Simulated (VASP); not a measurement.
# CdAu (P-6m2) in VASP: notebook, part 2 of 2

VASP 6.6.1.

### 3 Single point, PBEsol (15.35 Å³/atom)

Contents of INCAR:

```
ALGO = Fast
EDIFF = 1E-6
ENCUT = 520
GGA = PS
ISIF = 2
ISMEAR = 0
LASPH = True
LCHARG = False
LREAL = False
LWAVE = False
NBANDS = 18
NELM = 60
PREC = Accurate
SIGMA = 0.15
```

Contents of KPOINTS:

```
k-points
0
Gamma
  18 18 12
```

Contents of POSCAR:

```
CdAu
1.0
    2.8005643180      0.0000000000      0.0000000000
   -1.4002821590      2.4253598443      0.0000000000
    0.0000000000      0.0000000000      4.5209509785
Cd Au
1 1
Direct
    0.0000000000      0.0000000000      0.0000000000
    0.3333333333      0.6666666667      0.5000000000
```

Potentials or basis: VASP PAW PBE potentials, release 64 (Cd, Au).

Started as:

```bash
$ cat potpaw_PBE.64/Cd/POTCAR potpaw_PBE.64/Au/POTCAR > POTCAR
$ mpirun -np 1 vasp_std > vasp.out
```

OUTCAR:

```text
EDIFF = 1E-6
   ENCUT = 520
   GGA = PS
   ISIF = 2
   ISMEAR = 0
   LASPH = True
   LREAL = False
   NELM = 60
   PREC = Accurate

 ion  position               nearest neighbor table
   1  0.000  0.000  0.000-   2 2.78   2 2.78   2 2.78   2 2.78   2 2.78   2 2.78
   2  0.333  0.667  0.500-   1 2.78   1 2.78   1 2.78   1 2.78   1 2.78   1 2.78

  LATTYP: Found a hexagonal cell.
 ALAT       =     2.8005643180
 C/A-ratio  =     1.6143000000

  Lattice vectors:

 A1 = (   2.8005643180,   0.0000000000,   0.0000000000)
 A2 = (  -1.4002821590,   2.4253598443,   0.0000000000)
 A3 = (   0.0000000000,   0.0000000000,   4.5209509785)

Analysis of symmetry for initial positions (statically):
=====================================================================
 Subroutine PRICEL returns:
 Original cell was already a primitive cell.

 Routine SETGRP: Setting up the symmetry group for a
 hexagonal supercell.

 Subroutine GETGRP returns: Found 12 space group operations
 (whereof 12 operations were pure point group operations)
 out of a pool of 24 trial point group operations.

The static configuration has the point symmetry D_3h.

Analysis of symmetry for dynamics (positions and initial velocities):
=====================================================================
 Subroutine PRICEL returns:
 Original cell was already a primitive cell.

 Routine SETGRP: Setting up the symmetry group for a
 hexagonal supercell.

 Subroutine GETGRP returns: Found 12 space group operations
 (whereof 12 operations were pure point group operations)
 out of a pool of 24 trial point group operations.

The dynamic configuration has the point symmetry D_3h.

 Subroutine INISYM returns: Found 12 space group operations
 (whereof 12 operations are pure point group operations),
 and found     1 'primitive' translations

----------------------------------------------------------------------------------------

[... 111 lines left out ...]
     AMIX     =   0.40;   BMIX     =  1.00
     AMIX_MAG =   1.60;   BMIX_MAG =  1.00
  volume/ion in A,a.u.               =      15.35       103.61
  Fermi-wavevector in a.u.,A,eV,Ry     =   1.486735  2.809522 30.074063  2.210381
  Thomas-Fermi vector in A             =   2.599984
   LORBIT       =      0    0 simple, 1 ext, 2 COOP (PROOUT), +10 PAW based schemes
   GGA     = PS    functional components
   LHFCALC =     F    Hartree Fock is set to
   AEXX    =    0.0000 exact exchange contribution
   IVDW    =     0    specifies the selected vdW correction
   LEPSILON=     F    determine dielectric tensor
   LRPA    =     F    only Hartree local field effects (RPA)
 non-spin polarized calculation
 RMM-DIIS sequential band-by-band and
 Gauss-broadening in eV      SIGMA  =   0.15
  energy-cutoff  :      520.00
  volume of cell :       30.71
 maximum number of plane-waves:       839
 NGX is ok and might be reduce to    24
   NGX = 11   NGY = 11   NGZ = 17

 number of electron      23.0000006 magnetization

 Free energy of the ion-electron system (eV)
  ---------------------------------------------------
  ext. energy  EPLUGINS =         0.00000000
  ---------------------------------------------------
  free energy    TOTEN  =        -4.85055168 eV

  energy without entropy =       -4.84444886  energy(sigma->0) =       -4.84750027

 E-fermi :   8.5762     XC(G=0): -13.3344

 val. band max:        8.5487495806   @ k =   0.2778   0.0556   0.1667
 cond. band min:       8.5783181037   @ k =   0.3889   0.2222   0.2500
 fundamental gap:      0.0295685231
 Fermi energy:         8.5762040609

 k-point     1 :       0.0000    0.0000    0.0000
  band No.  band energies     occupation
      1      -3.0509      2.00000
      2      -2.3314      2.00000
      3      -1.3698      2.00000
      4      -1.3698      2.00000
      5      -0.4865      2.00000
      6      -0.4865      2.00000
[... 481 lines left out ...]
      5      -0.2287      2.00000
      6       1.3987      2.00000
[... 10 lines left out ...]
     17      19.1398      0.00000
     18      22.5365      0.00000

 [... further k-points ...]

------------------------ aborting loop because EDIFF is reached ----------------------------------------

  FORCE on cell =-STRESS in cart. coord.  units (eV):
  Direction    XX          YY          ZZ          XY          YZ          ZX
  --------------------------------------------------------------------------------------
  -------------------------------------------------------------------------------------
  Total        6.4955967      6.4955967      5.9690727      0.0000000      0.0000000      0.0000000
  in kB      338.9050991    338.9050991    311.4339222      0.0000000      0.0000000      0.0000000
  external PRESSURE =     329.7480401 kB  Pullay stress =       0.0000000 kB

 VOLUME and BASIS-vectors are now :
 -----------------------------------------------------------------------------
  energy-cutoff  :      520.00
  volume of cell :       30.71
      direct lattice vectors                 reciprocal lattice vectors
     2.800564318  0.000000000  0.000000000     0.357070892  0.206154976  0.000000000
    -1.400282159  2.425359844  0.000000000     0.000000000  0.412309952  0.000000000
     0.000000000  0.000000000  4.520950979     0.000000000  0.000000000  0.221192401

 POSITION                                       TOTAL-FORCE (eV/Angst)
 -----------------------------------------------------------------------------------
      0.00000      0.00000      0.00000        -0.000000      0.000000      0.000000
     -0.00000      1.61691      2.26048         0.000000     -0.000000      0.000000
 -----------------------------------------------------------------------------------
    total drift:                                0.000000     -0.000000     -0.000000

  FREE ENERGIE OF THE ION-ELECTRON SYSTEM (eV)
  ---------------------------------------------------
  free  energy   TOTEN  =        -4.8505516812 eV

  energy  without entropy=       -4.8444488586  energy(sigma->0) =       -4.84750027
```

OSZICAR:

```text
N       E                     dE             d eps       ncg     rms          rms(c)
DAV:   1     0.155342610821E+03    0.15534E+03   -0.12725E+04  9772   0.129E+03
DAV:   2    -0.226543383560E+01   -0.15761E+03   -0.15168E+03  9614   0.320E+02
DAV:   3    -0.534468712452E+01   -0.30793E+01   -0.30710E+01 10926   0.509E+01
DAV:   4    -0.535426166663E+01   -0.95745E-02   -0.95736E-02 10496   0.259E+00
DAV:   5    -0.535432549994E+01   -0.63833E-04   -0.63833E-04 10304   0.231E-01    0.151E+01
RMM:   6    -0.491218469473E+01    0.44214E+00   -0.73525E-01  9342   0.711E+00    0.913E+00
RMM:   7    -0.485556795703E+01    0.56617E-01   -0.10589E-01  9561   0.274E+00    0.314E+00
RMM:   8    -0.485093228180E+01    0.46357E-02   -0.10522E-02 10427   0.119E+00    0.235E-01
RMM:   9    -0.485057503011E+01    0.35725E-03   -0.10737E-03 10443   0.306E-01    0.112E-01
RMM:  10    -0.485055017144E+01    0.24859E-04   -0.16730E-04 10404   0.105E-01    0.412E-02
RMM:  11    -0.485055130328E+01   -0.11318E-05   -0.23371E-05 10627   0.381E-02    0.153E-02
RMM:  12    -0.485055168120E+01   -0.37792E-06   -0.46401E-06  9111   0.164E-02
   1 F= -.48505517E+01 E0= -.48475003E+01  d E =-.610282E-02
```

Run time: 54 s. Hardware: 1 thread of Intel Xeon 6975P-C (Granite Rapids), shared host; peak memory 0.27 GiB.

What came out:

```
Free energy            : -4.8506 eV
Pressure               : 33.0 GPa
Band gap on the k mesh : zero (an odd number of electrons rules out a gap without spin polarisation)
```

Stress tensor (GPa, compression positive):
```
33.89  0.00  0.00
 0.00 33.89  0.00
 0.00  0.00 31.14
```

Caveat: the cell stands under pressure; the PAW data sets were made with another functional, which shifts forces and pressure a little; spin-orbit coupling is left out, which moves the levels of the heavy elements.

### 4 Single point, PBEsol (15.35 Å³/atom)

Contents of INCAR:

```
SYSTEM = CdAu
PREC = Accurate
ENCUT = 520
EDIFF = 1E-7
ISMEAR = 0
SIGMA = 0.15
LREAL = .FALSE.
LASPH = .TRUE.
NELM = 100
ALGO = Fast
ISIF = 2
LWAVE = .FALSE.
LCHARG = .FALSE.
GGA = PS
NBANDS = 18
```

Contents of KPOINTS:

```
regular mesh
0
G
  18 18 12
  0 0 0
```

Contents of POSCAR:

```
CdAu
1.0
    2.9161858780      0.0000000000      0.0000000000
   -1.4580929390      2.5254910525      0.0000000000
    0.0000000000      0.0000000000      4.1695625683
Cd Au
1 1
Direct
    0.0000000000      0.0000000000      0.0000000000
    0.3333333333      0.6666666667      0.5000000000
```

Started as:

```bash
$ cat potpaw_PBE.64/Cd/POTCAR potpaw_PBE.64/Au/POTCAR > POTCAR
$ mpirun -np 1 vasp_std > vasp.out
```

Wall time 52 s (1 thread of Intel Xeon 6975P-C (Granite Rapids), shared host); peak memory 0.26 GiB.

The run converged. Its results:

* Free energy: -4.7394 eV
* Pressure: 37.0 GPa
* Band gap on the k mesh: zero (an odd number of electrons rules out a gap without spin polarisation)

Stress tensor (GPa, compression positive):
```
32.00  0.00  0.00
 0.00 32.00  0.00
 0.00  0.00 47.05
```

Levels at points of the mesh, in eV from the Fermi level:
```
           k point  band 10  band 11  band 12  band 13  band 14  band 15
(0.00, 0.00, 0.00)    -3.94    -3.94    -1.51     3.77    13.20    15.30
(0.50, 0.00, 0.00)    -2.86    -2.84    -0.30     6.07     6.45     7.47
(0.00, 0.00, 0.50)    -5.02    -3.99    -3.99    12.05    13.13    14.47
(0.50, 0.00, 0.50)    -2.82    -2.09    -1.10     2.23     3.07    11.75
```

Caveat: the stress differs along the axes, from 32 to 47 GPa; the PAW data sets were made with another functional, which shifts forces and pressure a little; spin-orbit coupling is left out, which moves the levels of the heavy elements.

### 5 The runs side by side

```tsv
cell	further INCAR settings	gap on the mesh (eV)	pressure (GPa)
a = 3.036, b = 3.036, c = 3.846 Å, angles 90.0, 90.0, 120.0°, 2 atoms	ALGO = Fast; EDIFF = 1e-06; NBANDS = 18	none	45.1
a = 2.801, b = 2.801, c = 4.521 Å, angles 90.0, 90.0, 120.0°, 2 atoms	ALGO = Fast; EDIFF = 1e-06; NBANDS = 18	none	33.0
a = 2.916, b = 2.916, c = 4.170 Å, angles 90.0, 90.0, 120.0°, 2 atoms	ALGO = Fast; EDIFF = 1e-07; NBANDS = 18	none	37.0
```

Alike in all rows: task single point; level PBEsol; potentials or basis VASP PAW PBE potentials, release 64 (Cd, Au); no spin polarisation; k mesh 18 × 18 × 12; cutoff (eV) 520; smearing gaussian 0.15 eV.

Caveats: the PAW data sets were made with another functional, which shifts forces and pressure a little; spin-orbit coupling is left out, which moves the levels of the heavy elements; the stress differs along the axes, from 37 to 61 GPa (at least some runs); the cell stands under pressure (at least some runs); the stress differs along the axes, from 32 to 47 GPa (at least some runs).

Total energies depend on the potentials used, so only differences within one code and one set of settings carry meaning.

The gap in the log of VASP goes by the Fermi energy; the results here count the filled bands.